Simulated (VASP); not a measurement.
# PbAu2: relaxation of cell and atoms with LDA

The system is PbAu2.

```xyz
6
Lattice="5.6052 0.0000 0.0000 2.8026 4.8543 0.0000 2.8026 1.6181 4.5767" Properties=species:S:1:pos:R:3 pbc="T T T"
Pb    0.0000    0.0000    0.0000
Pb    2.8026    1.6181    1.1442
Au    7.0065    4.0452    2.8604
Au    4.2039    4.0452    2.8604
Au    5.6052    3.2362    0.5721
Au    5.6052    1.6181    2.8604
```

| Quantity | Value |
| --- | --- |
| Program | VASP 6.6.1 |
| Task | relaxation of cell and atoms |
| Functional | LDA |
| Potentials or basis | VASP PAW LDA potentials, release 64 (Pb_d, Au) |
| Cutoff | 500 eV |
| k mesh | 7 × 7 × 7 |
| Occupations | fermi-dirac, width 0.1 eV |
| Spin | no spin polarisation |
| Dipole correction | no |
| Further INCAR settings | ALGO = Normal; EDIFF = 1e-07; IBRION = 2; EDIFFG = -0.03; NSW = 80; ISIF = 3 |

```yaml
Relaxed_volume: 20.41 Å³/atom
Relaxed_cell: a = 5.574 Å, b = 5.574 Å, c = 5.574 Å, α = 60.00°, β = 60.00°, γ = 60.00°
Space_group_after_relaxing_to_0.1_Å: Fd-3m (No. 227)
Energy_gained_by_relaxing: 2.0 meV/atom
Ionic_steps: 3
Pressure_after_relaxing: 0.0 GPa
Band_gap_on_the_k_mesh: zero (bands 36 and 37 overlap by 0.11 eV)
```

The path:
```
step  energy change (eV)  largest force (eV/Å)  pressure (GPa)  volume (Å³)
   1              0.0000                0.0000           -1.87       124.53
   2              0.0035                0.0000            2.29       120.21
   3             -0.0123                0.0000           -0.01       122.47
```

Final structure:
```
CELL_PARAMETERS angstrom
5.57424 0.00000 0.00000
2.78712 4.82743 0.00000
2.78712 1.60914 4.55135
ATOMIC_POSITIONS crystal
Pb 0.00000 0.00000 0.00000
Pb 0.25000 0.25000 0.25000
Au 0.62500 0.62500 0.62500
Au 0.12500 0.62500 0.62500
Au 0.62500 0.62500 0.12500
Au 0.62500 0.12500 0.62500
```

Levels at points of the mesh, in eV from the Fermi level:
```tsv
k point	band 34	band 35	band 36	band 37	band 38	band 39
(0.00, 0.00, 0.00)	-1.05	-1.05	-1.05	0.36	1.40	1.40
```

Run time: 7.1 min on 1 thread of Oxide Virtual Turin-like Processor, with other jobs on the host, peak memory 0.23 GiB.

Caveat: spin-orbit coupling is left out, which moves the levels of the heavy elements. Zero-point motion and thermal expansion aren't in these numbers.
